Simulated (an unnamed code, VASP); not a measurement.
# Cross-check of HgBr2 between VASP and the unnamed code, part 2 of 2

Wanted: the spread between two codes on one cell, functional and k mesh. The cell is taken from a series of runs on this material, whose earlier steps may have relaxed, scaled, displaced or heated it; both programs get it as it stands.

VASP 6.6.1 and the unnamed code.

So far. Step 2 (unnamed code: single point, PBEsol): The run ends at a pressure of 2.05 GPa, with forces up to 2.1 eV/Å.

## Step 3: VASP: single point, PBEsol

Level of this step: PBEsol; plane waves and PAW (Hg_sv_GW, Br_GW) (VASP).

The same cell, functional, mesh and smearing now go to VASP, with its own data sets and cutoff.

Lines of VASP's logs that name or quote its potential files are left out.

INCAR

```
SYSTEM = HgBr2
PREC = Accurate
ENCUT = 520
EDIFF = 1E-06
NELM = 100
ISMEAR = -1
SIGMA = 0.3447
LREAL = Auto
ALGO = Fast
GGA = PS
NBANDS = 168
LORBIT = 11
LWAVE = .FALSE.
LCHARG = .FALSE.
NCORE = 4
ISIF = 2
```

POSCAR

```
HgBr2
1.0
    4.4419410000     -6.7948250000      0.0000000000
    4.4419410000      6.7948250000      0.0000000000
    0.0000000000      0.0000000000     12.5004200000
Hg Br
8 16
Direct
    0.2974727679      0.2106586998      0.0307203518
    0.5714840716      0.8089016652      0.8899236986
    0.9455006881      0.7040304516      0.9757096162
    0.9595835369      0.5637246295      0.2096126370
    0.9632152158      0.4715064521      0.6239695946
    0.3456305440      0.1203499812      0.5687646495
    0.7069095235      0.5853449211      0.3769665339
    0.3406378814      0.6132529965      0.3577571794
    0.1818198053      0.2631491846      0.3890799669
    0.0361385164      0.6902601458      0.4685784958
    0.7535799825      0.2846663607      0.3352890543
    0.3509181070      0.9352410293      0.2961008510
    0.2549938242      0.0862094921      0.8313096680
    0.3683417418      0.5114617045      0.8180493135
    0.7774468948      0.0638862071      0.0160997150
    0.7754706979      0.4336426155      0.8403525642
    0.1017467431      0.4505820699      0.0301040845
    0.0128235207      0.8897085030      0.2029747800
    0.5570420339      0.4824488103      0.1497139296
    0.3591251193      0.8999550891      0.0392883119
    0.6333383742      0.1379044226      0.6509914867
    0.4372444404      0.5488427229      0.5513405950
    0.0519247328      0.2678980654      0.7726913976
    0.0206064891      0.8589128472      0.6729790679
```

KPOINTS

```
Automatic mesh
0
Gamma
1 1 1
0 0 0
```

Potentials, in the order of the species: Hg_sv_GW and Br_GW (PBE family, release 64).

The run is started by

```sh
mpirun -np 4 vasp_gam
```

Numbers of over 12 decimals in the logs are rounded to 6 here.

The log of the run:

```text
[banner, memory and clock lines left out]
running    4 mpi-ranks, on    1 nodes
 distrk:  each k-point on    4 cores,    1 groups
 distr:  one band on    4 cores,    1 groups

 POSCAR found type information on POSCAR HgBr
 POSCAR found :  2 types and      24 ions
|                                                                             |
|               ----> ADVICE to this user running VASP <----                  |
|                                                                             |
|     You enforced a specific xc type in the INCAR file but a different       |
|     [... a line on the potential file left out ...]
|     I HOPE YOU KNOW WHAT YOU ARE DOING!                                     |
|                                                                             |

 LDA part: xc-table for (Slater+PW92), standard interpolation
 POSCAR, INCAR and KPOINTS ok, starting setup
 FFT: planning ... GRIDC
 FFT: planning ... GRID_SOFT
 FFT: planning ... GRID
 WAVECAR not read
 entering main loop
       N       E                     dE             d eps       ncg     rms          rms(c)
DAV:   1     0.497588003203E+04    0.49759E+04   -0.16510E+05   376   0.176E+03
DAV:   2     0.789592751237E+03   -0.41863E+04   -0.38042E+04   336   0.710E+02
DAV:   3     0.185430537442E+02   -0.77105E+03   -0.74310E+03   536   0.259E+02
DAV:   4    -0.393579226053E+02   -0.57901E+02   -0.56693E+02   504   0.957E+01
DAV:   5    -0.412001111133E+02   -0.18422E+01   -0.18306E+01   504   0.183E+01    0.484E+01
RMM:   6    -0.365172894501E+02    0.46828E+01   -0.88601E+00   528   0.906E+00    0.347E+01
RMM:   7    -0.365940969174E+02   -0.76807E-01   -0.41619E+00   568   0.551E+00    0.604E+00
RMM:   8    -0.363562472003E+02    0.23785E+00   -0.71126E-01   578   0.296E+00    0.164E+00
RMM:   9    -0.362723643227E+02    0.83883E-01   -0.11577E-01   616   0.122E+00    0.111E+00
RMM:  10    -0.362676455708E+02    0.47188E-02   -0.26201E-02   577   0.573E-01    0.736E-01
RMM:  11    -0.362666282163E+02    0.10174E-02   -0.94692E-03   543   0.445E-01    0.295E-01
RMM:  12    -0.362667056223E+02   -0.77406E-04   -0.34718E-03   610   0.184E-01    0.133E-01
RMM:  13    -0.362667653677E+02   -0.59745E-04   -0.92253E-04   605   0.111E-01    0.701E-02
RMM:  14    -0.362668059888E+02   -0.40621E-04   -0.40454E-04   597   0.579E-02    0.300E-02
RMM:  15    -0.362668184413E+02   -0.12452E-04   -0.15479E-04   572   0.363E-02    0.348E-02
RMM:  16    -0.362668245227E+02   -0.60815E-05   -0.65061E-05   541   0.226E-02    0.150E-02
WARNING in EDDRMM: call to ZHEGV failed, returncode =   6  3     99
RMM:  17    -0.362668274473E+02   -0.29245E-05   -0.30179E-05   496   0.142E-02    0.357E-02
RMM:  18    -0.362668285054E+02   -0.10581E-05   -0.12403E-05   488   0.102E-02    0.499E-03
 num prob  num prob RMM:  19    -0.362668289386E+02   -0.43317E-06   -0.52125E-06   397   0.600E-03
   1 F= -.36266829E+02 E0= -.34232299E+02  d E =-.406906E+01
```

Parts of OUTCAR (step 3):

```text
ion  position               nearest neighbor table
   1  0.297  0.211  0.031-  13 2.66  20 2.76  19 2.79  17 2.97
   2  0.571  0.809  0.890-  14 2.48  15 2.61  20 2.83
   3  0.946  0.704  0.976-  16 2.67  17 2.90   4 3.16
   4  0.960  0.564  0.210-  18 2.51  11 2.71  17 2.84   7 2.98   3 3.16
   5  0.963  0.472  0.624-  10 2.54  23 2.77  21 2.97
   6  0.346  0.120  0.569-  21 2.50  24 2.94
   7  0.707  0.585  0.377-  11 2.67  10 2.71   4 2.98  22 3.02   8 3.08
   8  0.341  0.613  0.358-   9 2.64  22 2.66  12 2.69   7 3.08
   9  0.182  0.263  0.389-   8 2.64
  10  0.036  0.690  0.469-   5 2.54   7 2.71
  11  0.754  0.285  0.335-   7 2.67   4 2.71
  12  0.351  0.935  0.296-   8 2.69
  13  0.255  0.086  0.831-   1 2.66  23 2.72
  14  0.368  0.511  0.818-   2 2.48  23 2.60
  15  0.777  0.064  0.016-   2 2.61
  16  0.775  0.434  0.840-   3 2.67
  17  0.102  0.451  0.030-   4 2.84   3 2.90   1 2.97
  18  0.013  0.890  0.203-   4 2.51
  19  0.557  0.482  0.150-   1 2.79
  20  0.359  0.900  0.039-   1 2.76   2 2.83
  21  0.633  0.138  0.651-   6 2.50   5 2.97
  22  0.437  0.549  0.551-   8 2.66   7 3.02
  23  0.052  0.268  0.773-  14 2.60  13 2.72   5 2.77
  24  0.021  0.859  0.673-   6 2.94

  LATTYP: Found a base centered orthorhombic cell.
 ALAT       =     8.8838820000
 B/A-ratio  =     1.5296972652
 C/A-ratio  =     1.4070898285

 Subroutine GETGRP returns: Found  1 space group operations
 (whereof  1 operations were pure point group operations)

The static configuration has the point symmetry C_1 .

 Found      1 irreducible k-points:

   k-points           NKPTS =      1   k-points in BZ     NKDIM =      1   number of bands    NBANDS=    168

   dimension x,y,z NGX =    60 NGY =   60 NGZ =   96
   dimension x,y,z NGXF=   120 NGYF=  120 NGZF=  192

   ENCUT  =  520.0 eV  38.22 Ry    6.18 a.u.  15.09 15.09 23.24*2*pi/ulx,y,z

   NELECT =     272.0000    total number of electrons

 k-points in reciprocal lattice and weights: Automatic mesh
   0.00000000  0.00000000  0.00000000       1.000

 average (electrostatic) potential at core
       1 -91.6847       2 -91.8562       3 -91.5719       4 -92.1487       5 -91.9943
       6 -91.7237       7 -91.8776       8 -92.0430       9 -63.7560      10 -64.8604
      11 -63.9405      12 -63.8353      13 -64.3196      14 -64.2958      15 -63.7211
      16 -63.7996      17 -64.0551      18 -64.3845      19 -63.7282      20 -63.9205
      21 -64.1697      22 -63.9018      23 -64.3751      24 -63.7538

 E-fermi :   1.5401

 k-point     1 :       0.0000    0.0000    0.0000
  band No.  band energies     occupation
    ...
    133       0.9095      1.72341
    134       1.0031      1.65217
    135       1.0980      1.56581
    136       1.2490      1.39884
    137       1.4119      1.18388
    138       1.9250      0.49332
    139       2.1185      0.31473
    140       2.3014      0.19798
    141       2.5680      0.09649
    142       2.8370      0.04540
    ...

  Total       11.6197711      6.7847572      7.5477566     -3.2663750     -0.7245016      5.9583206
  in kB       24.6718941     14.4058614     16.0259139     -6.9353913     -1.5383115     12.6511146
  external PRESSURE =      18.3678898 kB  Pullay stress =       0.0000000 kB

  energy-cutoff  :      520.00
  volume of cell :      754.58
      direct lattice vectors                 reciprocal lattice vectors
     4.441941000 -6.794825000  0.000000000     0.112563404 -0.073585412  0.000000000
     4.441941000  6.794825000  0.000000000     0.112563404  0.073585412  0.000000000
     0.000000000  0.000000000 12.500420000     0.000000000  0.000000000  0.079997312

 POSITION                                       TOTAL-FORCE (eV/Angst)
 -----------------------------------------------------------------------------------
      2.25709     -0.58989      0.38402         0.664582      0.139665      0.272910
      6.13159      1.61321     11.12442         0.473526     -0.223789      0.468963
      7.32712     -1.64075     12.19678         0.078369      0.136380     -0.142586
      6.76644     -2.68979      2.62025        -0.771243     -1.096525     -0.308835
      6.37295     -3.34108      7.79988        -0.412552     -0.459835      0.878171
      2.06986     -1.53074      7.10980        -0.497425      0.806452     -0.556954
      5.74012     -0.82601      4.71224        -0.505246      1.032330      0.016706
      4.23713      1.85237      4.47212         0.371544      0.396587     -0.526614
      1.97653      0.55262      4.86366        -0.803722     -0.272310     -0.090888
      3.22662      4.44464      5.85743         0.124858     -0.431781     -0.708694
      4.61183     -3.18619      4.19125        -0.114572     -0.480262     -0.183784
      5.71304      3.97037      3.70138         0.475721     -1.379848      0.843621
      1.51561     -1.14686     10.39172        -0.240736     -0.654203      0.772660
      3.90804      0.97248     10.22596         1.850025      0.033837      0.101243
      3.73715     -4.84852      0.20125         0.001233     -0.416397     -0.609058
      5.37081     -2.32266     10.50476         0.253291      0.653362      0.067574
      2.45341      2.37027      0.37631        -0.104323     -0.314353      0.815332
      4.00899      5.95828      2.53727        -0.043254      1.367146     -0.560144
      4.61736     -0.50685      1.87149        -0.278854      0.222226     -0.208728
      5.59276      3.67484      0.49112        -0.526008      0.335199     -0.017971
      3.42582     -3.36639      8.13767         0.273648     -0.424869     -0.159222
      4.38014      0.75829      6.89199         0.785740     -0.392735      0.888824
      1.42063      1.46750      9.65897        -1.208139      1.243808     -1.169230
      3.90677      5.69614      8.41252         0.153537      0.179915      0.116703
 -----------------------------------------------------------------------------------
    total drift:                               -0.018945      0.010799     -0.022761

  FREE ENERGIE OF THE ION-ELECTRON SYSTEM (eV)
  ---------------------------------------------------
  free  energy   TOTEN  =       -36.2668289386 eV

  energy  without entropy=      -32.1977686556  energy(sigma->0) =      -34.23229880

 total charge
# of ion       s       p       d       f       tot
--------------------------------------------------
    1        2.499   6.227   8.953   0.010  17.689
    2        2.563   6.262   8.908   0.013  17.747
    3        2.560   6.170   8.939   0.007  17.676
    4        2.502   6.303   8.933   0.014  17.751
    5        2.506   6.235   8.943   0.011  17.695
    6        2.524   6.203   8.948   0.009  17.684
    7        2.534   6.245   8.938   0.010  17.727
    8        2.487   6.295   8.928   0.013  17.724
    9        1.623   3.122   0.016   0.000   4.761
   10        1.634   3.111   0.038   0.000   4.783
   11        1.624   3.121   0.021   0.000   4.766
   12        1.633   3.100   0.021   0.000   4.754
   13        1.640   3.083   0.035   0.000   4.758
   14        1.645   3.081   0.045   0.000   4.771
   15        1.626   3.104   0.018   0.000   4.748
   16        1.630   3.097   0.019   0.000   4.746
   17        1.633   3.096   0.020   0.000   4.749
   18        1.634   3.098   0.030   0.000   4.762
   19        1.621   3.120   0.012   0.000   4.754
   20        1.630   3.112   0.023   0.000   4.765
   21        1.622   3.122   0.022   0.000   4.766
   22        1.626   3.120   0.018   0.000   4.765
   23        1.648   3.065   0.040   0.000   4.753
   24        1.629   3.112   0.018   0.000   4.760
--------------------------------------------------
tot         46.273  99.608  71.886   0.087 217.855
```

The run ends at a pressure of 1.84 GPa, with forces up to 2.1 eV/Å.

## Step 4: Differences

Known differences besides the potentials themselves: the cutoff is 420 eV in the unnamed code and 520 eV in VASP (PREC = Accurate, projectors in real space); the unnamed code makes its cores anew for this functional, VASP keeps those of its PBE data sets; VASP leaves aspherical gradient terms in its spheres out (LASPH is not set), the unnamed code keeps them. Total energies have different zeros and are not compared.

Both answers:

| quantity | unnamed code | VASP | difference |
| --- | --- | --- | --- |
| pressure (GPa) | 2.05 | 1.84 | +0.21 |

Forces on 8 of the 24 atoms, those with the largest forces and the largest differences (eV/Å; atoms numbered as in POSCAR):

| atom | unnamed code x, y, z | VASP x, y, z |
| --- | --- | --- |
| Hg4 | -0.768, -1.089, -0.308 | -0.771, -1.097, -0.309 |
| Hg7 | -0.507, 1.027, 0.016 | -0.505, 1.032, 0.017 |
| Br11 | -0.101, -0.474, -0.183 | -0.115, -0.480, -0.184 |
| Br12 | 0.475, -1.389, 0.850 | 0.476, -1.380, 0.844 |
| Br14 | 1.862, 0.033, 0.109 | 1.850, 0.034, 0.101 |
| Br18 | -0.060, 1.360, -0.563 | -0.043, 1.367, -0.560 |
| Br22 | 0.788, -0.396, 0.887 | 0.786, -0.393, 0.889 |
| Br23 | -1.210, 1.249, -1.174 | -1.208, 1.244, -1.169 |

The forces differ by 4.8 meV/Å r.m.s., which is 0.8 % of the r.m.s. force of 0.61 eV/Å (both taken over all components).

## Step 5: What came out

```json
{
 "r.m.s. force difference (single point, PBEsol)": "0.79 % of the r.m.s. force"
}
```

In words: The r.m.s. force difference is 0.79 % of the r.m.s. force (single point, PBEsol), within the 3 % picked in this series as the mark of a large difference. What causes the difference of the single point, PBEsol pair stays open here. How closely two codes agree says nothing of how well the functional describes the real material.

[Lines on the potential files, build, host, timing and source positions are cut from VASP's logs without a mark.]

[Logs are printed without paths, hosts, clocks, repeated set-up lines and the standing remarks that a program may print on its own settings, such as how far it seeks lower states.]

[Hosts, paths, dates, database ids (printed as entryN), source tags and the programs' standing remarks are cut or masked in the printed files.]
